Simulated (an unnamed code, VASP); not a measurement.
# HfO2: VASP beside the unnamed code, part 2 of 3

One calculation is typed for both programs; each brings its own data sets. How far apart do they land? The cell is taken from a series of runs on this material, whose earlier steps may have relaxed, scaled, displaced or heated it; both programs get it as it stands.

VASP 6.6.1 and the unnamed code.

So far: Starting point; the unnamed code: zone-centre phonons, PBEsol, pair 1.

### 3. VASP: zone-centre phonons, PBEsol, pair 1

Level of this step: PBEsol; plane waves and PAW (O, Hf_pv) (VASP).

The same cell, functional and mesh now go to VASP, with its own data sets.

Lines of VASP's logs that name or quote its potential files are left out.

The input, INCAR:

```
SYSTEM = HfO2
PREC = Accurate
ENCUT = 600
EDIFF = 1E-08
NELM = 120
ISMEAR = 0
SIGMA = 0.01
LREAL = .FALSE.
ALGO = Normal
GGA = PS
NBANDS = 17
LASPH = .TRUE.
LORBIT = 11
LWAVE = .FALSE.
LCHARG = .FALSE.
ISIF = 2
IBRION = 8
GGA_COMPAT = .FALSE.
EFERMI = MIDGAP
KPAR = 2
```

The input, POSCAR:

```
HfO2
1.0
    0.0611467150      2.5367753710      2.5181360097
    2.5367753710      0.0611467150      2.5181360097
    2.5979220860      2.5979220860     -0.0000000001
O Hf
2 1
Direct
    0.2464220300      0.2464220300      0.2535779700
    0.7535779700      0.7535779700      0.7464220300
    0.0000000000      0.0000000000      0.0000000000
```

The input, KPOINTS:

```
Automatic mesh
0
Gamma
8 8 8
0 0 0
```

The projector-augmented-wave data sets are O and Hf_pv (PBE family, release 64).

Command:

```bash
$ mpirun -np 2 vasp_std
```

Numbers of over 12 decimals in the logs are rounded to 6 here.

Output:

```text
[banner, memory and clock lines left out]
running    2 mpi-ranks, on    1 nodes
 distrk:  each k-point on    1 cores,    2 groups
 distr:  one band on    1 cores,    1 groups

 POSCAR found type information on POSCAR O Hf
 POSCAR found :  2 types and       3 ions
|                                                                             |
|               ----> ADVICE to this user running VASP <----                  |
|                                                                             |
|     You enforced a specific xc type in the INCAR file but a different       |
|     [... a line on the potential file left out ...]
|     I HOPE YOU KNOW WHAT YOU ARE DOING!                                     |
|                                                                             |

 LDA part: xc-table for (Slater+PW92), standard interpolation
 POSCAR, INCAR and KPOINTS ok, starting setup
 FFT: planning ... GRIDC
 FFT: planning ... GRID_SOFT
 FFT: planning ... GRID
 WAVECAR not read
 entering main loop
       N       E                     dE             d eps       ncg     rms          rms(c)
DAV:   1     0.100618075552E+03    0.10062E+03   -0.13887E+04  3230   0.143E+03
DAV:   2    -0.327723630191E+02   -0.13339E+03   -0.13027E+03  4287   0.314E+02
DAV:   3    -0.368261355773E+02   -0.40538E+01   -0.40429E+01  3766   0.497E+01
DAV:   4    -0.368489452181E+02   -0.22810E-01   -0.22805E-01  4250   0.411E+00
DAV:   5    -0.368490905280E+02   -0.14531E-03   -0.14530E-03  3821   0.301E-01    0.499E+01
DAV:   6    -0.317865075939E+02    0.50626E+01   -0.20676E+01  3358   0.323E+01    0.428E+01
DAV:   7    -0.316601323815E+02    0.12638E+00   -0.71341E-01  3646   0.714E+00    0.287E+01
DAV:   8    -0.316274660774E+02    0.32666E-01   -0.24425E-01  3297   0.471E+00    0.774E+00
DAV:   9    -0.316103525761E+02    0.17114E-01   -0.51980E-02  3341   0.200E+00    0.246E+00
DAV:  10    -0.316102250768E+02    0.12750E-03   -0.31683E-03  3951   0.438E-01    0.114E-01
DAV:  11    -0.316102156906E+02    0.93862E-05   -0.15821E-04  3799   0.106E-01    0.150E-01
DAV:  12    -0.316102200737E+02   -0.43831E-05   -0.24849E-05  3590   0.365E-02    0.324E-02
DAV:  13    -0.316102205353E+02   -0.46155E-06   -0.74104E-07  4141   0.738E-03    0.834E-03
DAV:  14    -0.316102206138E+02   -0.78493E-07   -0.53300E-08  3654   0.185E-03    0.118E-03
DAV:  15    -0.316102206054E+02    0.83776E-08   -0.52359E-09  2485   0.541E-04
   1 F= -.31610221E+02 E0= -.31610221E+02  d E =0.000000E+00
 Linear response reoptimize wavefunctions to high precision
DAV:   1    -0.316102206036E+02    0.17760E-08   -0.40844E-10  2325   0.162E-04
DAV:   2    -0.316102206036E+02   -0.12278E-10   -0.22069E-11  1700   0.405E-05
 Linear response DOF=           4
 Linear response progress:
  Degree of freedom:   1/  4
       N       E                     dE             d eps       ncg     rms          rms(c)
RMM:   1    -0.374090110524E+00   -0.37409E+00    0.23400E-01 19322   0.377E+00
RMM:   2    -0.362838697714E+00    0.11251E-01   -0.10691E-02 13654   0.683E-01    0.684E-01
RMM:   3    -0.364177805361E+00   -0.13391E-02   -0.83432E-04 13190   0.179E-01    0.415E-01
RMM:   4    -0.366343358747E+00   -0.21656E-02   -0.69317E-04 13236   0.174E-01    0.442E-02
RMM:   5    -0.366092348001E+00    0.25101E-03   -0.34058E-05 15040   0.343E-02    0.281E-02
RMM:   6    -0.366056591041E+00    0.35757E-04   -0.15999E-06 16187   0.633E-03    0.257E-02
RMM:   7    -0.366052834999E+00    0.37560E-05   -0.98571E-08 15890   0.165E-03    0.129E-02
RMM:   8    -0.366049875973E+00    0.29590E-05   -0.77533E-08 15508   0.252E-03    0.706E-03
RMM:   9    -0.366052561414E+00   -0.26854E-05    0.14008E-08 15965   0.378E-04    0.240E-03
RMM:  10    -0.366052963627E+00   -0.40221E-06    0.15462E-08 17002   0.107E-04    0.547E-04
RMM:  11    -0.366052747665E+00    0.21596E-06    0.10325E-08 17253   0.442E-05    0.583E-04
RMM:  12    -0.366052745032E+00    0.26332E-08   -0.58612E-09 17246   0.186E-05    0.636E-05
 first order change of Fermi-energy   0.70303E-05
 force on displaced ion       1 direction 1 : -10.550   0.538  -0.003
 Linear response progress:
  Degree of freedom:   2/  4
       N       E                     dE             d eps       ncg     rms          rms(c)
RMM:   1    -0.374555574596E+00   -0.37456E+00    0.22900E-01  6912   0.376E+00
RMM:   2    -0.362924117982E+00    0.11631E-01   -0.10987E-02  4992   0.682E-01    0.683E-01
RMM:   3    -0.364277921630E+00   -0.13538E-02   -0.84565E-04  4744   0.178E-01    0.416E-01
RMM:   4    -0.366443709415E+00   -0.21658E-02   -0.68049E-04  4775   0.173E-01    0.433E-02
RMM:   5    -0.366201671949E+00    0.24204E-03   -0.33861E-05  5470   0.338E-02    0.286E-02
RMM:   6    -0.366152888994E+00    0.48783E-04   -0.17473E-06  5694   0.702E-03    0.233E-02
RMM:   7    -0.366152177516E+00    0.71148E-06   -0.11200E-07  5863   0.120E-03    0.240E-02
RMM:   8    -0.366158211738E+00   -0.60342E-05   -0.26473E-08  5889   0.897E-04    0.389E-02
RMM:   9    -0.366151398679E+00    0.68131E-05   -0.20754E-07  5377   0.331E-03    0.200E-02
RMM:  10    -0.366153534577E+00   -0.21359E-05   -0.69183E-09  5868   0.525E-04    0.907E-03
RMM:  11    -0.366153604777E+00   -0.70200E-07    0.16501E-08  6060   0.226E-04    0.420E-03
RMM:  12    -0.366153667469E+00   -0.62693E-07    0.65966E-08  5831   0.170E-04    0.439E-05
RMM:  13    -0.366153770204E+00   -0.10273E-06    0.85666E-08  6220   0.390E-05    0.181E-04
RMM:  14    -0.366153796682E+00   -0.26478E-07    0.11352E-08  6243   0.151E-05    0.744E-05
RMM:  15    -0.366153779755E+00    0.16927E-07   -0.15615E-09  5452   0.807E-06    0.783E-05
RMM:  16    -0.366153780422E+00   -0.66726E-09   -0.50698E-09  5406   0.711E-06    0.214E-06
 first order change of Fermi-energy   0.43315E-01
 force on displaced ion       1 direction 3 :  -0.000  -0.000 -11.151
 Linear response progress:
  Degree of freedom:   3/  4
       N       E                     dE             d eps       ncg     rms          rms(c)
RMM:   1    -0.233241145925E+00   -0.23324E+00    0.21857E+00  6123   0.971E+00
RMM:   2    -0.226535636140E+00    0.67055E-02   -0.28453E-02  7682   0.115E+00    0.790E-01
RMM:   3    -0.225660218359E+00    0.87542E-03   -0.99147E-04  9485   0.157E-01    0.418E-01
RMM:   4    -0.224967131520E+00    0.69309E-03   -0.11927E-04 10255   0.673E-02    0.189E-01
RMM:   5    -0.224572271955E+00    0.39486E-03   -0.22304E-05 10263   0.340E-02    0.187E-02
RMM:   6    -0.224585375734E+00   -0.13104E-04   -0.30400E-06 10613   0.996E-03    0.159E-02
RMM:   7    -0.224588792433E+00   -0.34167E-05   -0.44124E-07 11621   0.252E-03    0.117E-02
RMM:   8    -0.224584466380E+00    0.43261E-05   -0.31891E-06  9936   0.121E-03    0.112E-03
RMM:   9    -0.224583957373E+00    0.50901E-06   -0.32654E-06 11869   0.408E-04    0.495E-04
RMM:  10    -0.224584408610E+00   -0.45124E-06   -0.20619E-06 10794   0.161E-04    0.682E-05
RMM:  11    -0.224584431355E+00   -0.22745E-07   -0.10856E-06 11464   0.692E-05    0.932E-05
RMM:  12    -0.224584442199E+00   -0.10844E-07   -0.62847E-07 11664   0.337E-05    0.261E-05
RMM:  13    -0.224584456369E+00   -0.14171E-07   -0.33233E-07 10777   0.199E-05    0.248E-05
RMM:  14    -0.224584461008E+00   -0.46381E-08   -0.18213E-07  9295   0.134E-05    0.525E-06
RMM:  15    -0.224584461122E+00   -0.11470E-09   -0.90180E-08  7974   0.104E-05    0.126E-06
 first order change of Fermi-energy   0.46972E-04
 force on displaced ion       3 direction 1 :  -4.848   1.318   0.000
 Linear response progress:
  Degree of freedom:   4/  4
       N       E                     dE             d eps       ncg     rms          rms(c)
RMM:   1    -0.233039122640E+00   -0.23304E+00    0.21917E+00  3977   0.966E+00
RMM:   2    -0.226574429876E+00    0.64647E-02   -0.28751E-02  4870   0.116E+00    0.782E-01
RMM:   3    -0.225697371142E+00    0.87706E-03   -0.99828E-04  5851   0.158E-01    0.413E-01
RMM:   4    -0.225001359374E+00    0.69601E-03   -0.12523E-04  6303   0.678E-02    0.187E-01
RMM:   5    -0.224613013079E+00    0.38835E-03   -0.24164E-05  6304   0.353E-02    0.201E-02
RMM:   6    -0.224618850221E+00   -0.58371E-05   -0.33910E-06  6500   0.101E-02    0.183E-02
RMM:   7    -0.224625111897E+00   -0.62617E-05   -0.12040E-06  6751   0.395E-03    0.140E-02
RMM:   8    -0.224625067509E+00    0.44389E-07   -0.50229E-06  6577   0.120E-03    0.369E-03
RMM:   9    -0.224621932855E+00    0.31347E-05   -0.33883E-06  6518   0.676E-04    0.513E-04
RMM:  10    -0.224622171184E+00   -0.23833E-06   -0.24070E-06  7040   0.207E-04    0.719E-05
RMM:  11    -0.224622335331E+00   -0.16415E-06   -0.14555E-06  7150   0.888E-05    0.102E-04
RMM:  12    -0.224622371317E+00   -0.35987E-07   -0.79936E-07  7173   0.408E-05    0.729E-05
RMM:  13    -0.224622380403E+00   -0.90860E-08   -0.41685E-07  6924   0.238E-05    0.230E-05
RMM:  14    -0.224622382209E+00   -0.18054E-08   -0.23519E-07  6320   0.145E-05    0.622E-06
RMM:  15    -0.224622386761E+00   -0.45520E-08   -0.12171E-07  5094   0.103E-05    0.337E-06
RMM:  16    -0.224622386044E+00    0.71681E-09   -0.68065E-08  4464   0.821E-06    0.365E-06
 first order change of Fermi-energy   0.57126E-04
 force on displaced ion       3 direction 3 :  -0.000  -0.000  -5.116
 Linear response finished
```

From OUTCAR (step 3):

```text
ion  position               nearest neighbor table
   1  0.246  0.246  0.254-   3 2.17   3 2.17   3 2.22   3 2.22
   2  0.754  0.754  0.746-   3 2.17   3 2.17   3 2.22   3 2.22
   3  0.000  0.000  0.000-   2 2.17   2 2.17   1 2.17   1 2.17   1 2.22   2 2.22   2 2.22   1 2.22

  LATTYP: Found a body centered orthorhombic cell.
 ALAT       =     3.5010676207
 B/A-ratio  =     1.0493989394
 C/A-ratio  =     1.4384960718

 Subroutine GETGRP returns: Found  8 space group operations
 (whereof  8 operations were pure point group operations)

The static configuration has the point symmetry D_2h.

 Found     95 irreducible k-points:

   k-points           NKPTS =     95   k-points in BZ     NKDIM =     95   number of bands    NBANDS=     17

   dimension x,y,z NGX =    30 NGY =   30 NGZ =   30
   dimension x,y,z NGXF=    60 NGYF=   60 NGZF=   60

   ENCUT  =  600.0 eV  44.10 Ry    6.64 a.u.   7.14  7.14  7.34*2*pi/ulx,y,z

   NELECT =      22.0000    total number of electrons

 k-points in reciprocal lattice and weights: Automatic mesh
   0.00000000  0.00000000  0.00000000       0.002
   0.12500000  0.00000000 -0.00000000       0.008
   0.25000000  0.00000000 -0.00000000       0.008
   0.37500000  0.00000000 -0.00000000       0.008
   0.50000000  0.00000000 -0.00000000       0.004
   0.12500000  0.12500000 -0.00000000       0.004
   0.25000000  0.12500000 -0.00000000       0.008
   0.37500000  0.12500000 -0.00000000       0.008
   0.50000000  0.12500000 -0.00000000       0.008
[...]
0.25000000  0.25000000  0.50000000       0.004
  -0.25000000  0.25000000  0.50000000       0.004

 average (electrostatic) potential at core
       1 -69.5501       2 -69.5501       3 -37.0421

  Total       -1.4764341     -1.4764341     -0.7917059     -0.6577575      0.0000000      0.0000000
  in kB      -73.0304263    -73.0304263    -39.1609897    -32.5353590      0.0000000      0.0000000
  external PRESSURE =     -61.7406141 kB  Pullay stress =       0.0000000 kB

  energy-cutoff  :      600.00
  volume of cell :       32.39
      direct lattice vectors                 reciprocal lattice vectors
     0.061146715  2.536775371  2.518136010    -0.201968901  0.201968901  0.198559569
     2.536775371  0.061146715  2.518136010     0.201968901 -0.201968901  0.198559569
     2.597922086  2.597922086 -0.000000000     0.192461507  0.192461507 -0.198559569

 POSITION                                       TOTAL-FORCE (eV/Angst)
 -----------------------------------------------------------------------------------
      1.29896      1.29896      1.24105         0.000000      0.000000      0.025031
      3.89688      3.89688      3.79522        -0.000000     -0.000000     -0.025031
      0.00000      0.00000      0.00000        -0.000000      0.000000      0.000000
 -----------------------------------------------------------------------------------
    total drift:                               -0.000000     -0.000000     -0.000000

 Eigenvectors and eigenvalues of the dynamical matrix
 ----------------------------------------------------

   1 f  =   17.369519 THz   109.135908 2PiTHz  579.384797 cm-1    71.834527 meV
             X         Y         Z           dx          dy          dz
      1.298961  1.298961  1.241048    -0.000000   -0.000000    0.707107
      3.896883  3.896883  3.795224     0.000000    0.000000   -0.707107
      0.000000  0.000000  0.000000     0.000000   -0.000000    0.000000

   2 f  =   17.081920 THz   107.328872 2PiTHz  569.791535 cm-1    70.645115 meV
             X         Y         Z           dx          dy          dz
      1.298961  1.298961  1.241048    -0.500000    0.500000    0.000000
      3.896883  3.896883  3.795224     0.500000   -0.500000   -0.000000
      0.000000  0.000000  0.000000    -0.000000   -0.000000   -0.000000

   3 f  =   16.698513 THz   104.919849 2PiTHz  557.002425 cm-1    69.059468 meV
             X         Y         Z           dx          dy          dz
      1.298961  1.298961  1.241048     0.500000    0.500000    0.000000
      3.896883  3.896883  3.795224    -0.500000   -0.500000   -0.000000
      0.000000  0.000000  0.000000     0.000000   -0.000000   -0.000000

   4 f  =    7.440916 THz    46.752652 2PiTHz  248.202228 cm-1    30.773140 meV
             X         Y         Z           dx          dy          dz
      1.298961  1.298961  1.241048    -0.460301    0.460301   -0.000000
      3.896883  3.896883  3.795224    -0.460301    0.460301    0.000000
      0.000000  0.000000  0.000000     0.276128   -0.276128    0.000000

   5 f  =    6.779665 THz    42.597892 2PiTHz  226.145286 cm-1    28.038429 meV
             X         Y         Z           dx          dy          dz
      1.298961  1.298961  1.241048     0.000000    0.000000   -0.650992
      3.896883  3.896883  3.795224     0.000000    0.000000   -0.650992
      0.000000  0.000000  0.000000    -0.000000   -0.000000    0.390409

   6 f  =    5.644044 THz    35.462577 2PiTHz  188.265055 cm-1    23.341881 meV
             X         Y         Z           dx          dy          dz
      1.298961  1.298961  1.241048    -0.460514   -0.460514   -0.000000
      3.896883  3.896883  3.795224    -0.460514   -0.460514   -0.000000
      0.000000  0.000000  0.000000     0.275416    0.275416    0.000000

   7 f/i=    0.002499 THz     0.015700 2PiTHz    0.083346 cm-1     0.010334 meV
             X         Y         Z           dx          dy          dz
      1.298961  1.298961  1.241048     0.194749    0.194749    0.000000
      3.896883  3.896883  3.795224     0.194749    0.194749    0.000000
      0.000000  0.000000  0.000000     0.651265    0.651265    0.000000

   8 f/i=    0.003710 THz     0.023308 2PiTHz    0.123736 cm-1     0.015341 meV
             X         Y         Z           dx          dy          dz
      1.298961  1.298961  1.241048    -0.000000   -0.000000    0.276061
      3.896883  3.896883  3.795224    -0.000000   -0.000000    0.276061
      0.000000  0.000000  0.000000    -0.000000   -0.000000    0.920641

   9 f/i=    0.004836 THz     0.030383 2PiTHz    0.161299 cm-1     0.019999 meV
             X         Y         Z           dx          dy          dz
      1.298961  1.298961  1.241048    -0.195252    0.195252   -0.000000
      3.896883  3.896883  3.795224    -0.195252    0.195252   -0.000000
      0.000000  0.000000  0.000000    -0.650963    0.650963   -0.000000

 ELASTIC MODULI CONTR FROM IONIC RELAXATION (kBar)
 Direction    XX          YY          ZZ          XY          YZ          ZX
 --------------------------------------------------------------------------------
 XX         -18.5360    -18.5360    -11.4713     64.8734     -0.0000     -0.0000
 YY         -18.5360    -18.5360    -11.4713     64.8734     -0.0000     -0.0000
 ZZ         -11.4713    -11.4713     -7.0992     40.1479      0.0000      0.0000
 XY          64.8734     64.8734     40.1479   -227.0478      0.0000      0.0000
 YZ          -0.0000     -0.0000      0.0000      0.0000   -263.1758    131.1801
 ZX          -0.0000     -0.0000      0.0000      0.0000    131.1801   -246.5054
 --------------------------------------------------------------------------------
```

Harder data sets than Hf_pv exist (the GW ones), and pressures, volumes and forces can shift noticeably with them.

### 4. Side by side

Known differences besides the potentials themselves: fixed occupations in the unnamed code, narrow Gaussian smearing in VASP; the data sets hold 38 valence electrons in the unnamed code (on its PAW soft_1 files) and 22 in VASP; the cutoff is 420 eV in the unnamed code and 600 eV in VASP; the unnamed code makes its cores anew for this functional, VASP keeps those of its PBE data sets. Total energies have different zeros and are not compared.

Compared:

```tsv
quantity	unnamed code	VASP	difference
optical mode 1 (cm⁻¹)	193.8	188.3	+2.94 %
optical mode 2 (cm⁻¹)	231.2	226.1	+2.24 %
optical mode 3 (cm⁻¹)	253.1	248.2	+1.96 %
optical mode 4 (cm⁻¹)	560.7	557.0	+0.67 %
optical mode 5 (cm⁻¹)	573.5	569.8	+0.65 %
optical mode 6 (cm⁻¹)	583.0	579.4	+0.62 %
```

Modes are paired by rising frequency, not by their patterns, so a pair may set unlike modes beside each other; they are those without the splitting of longitudinal modes.

(Part 2 of 3 ends here.)

[Lines on the potential files, build, host, timing and source positions are cut from VASP's logs without a mark.]

[Logs are printed without paths, hosts, clocks, repeated set-up lines and the standing remarks that a program may print on its own settings, such as how far it seeks lower states.]

[Hosts, paths, dates, database ids (printed as entryN), source tags and the programs' standing remarks are cut or masked in the printed files.]

[VASP runs that did not converge can be left out without a line of their own.]
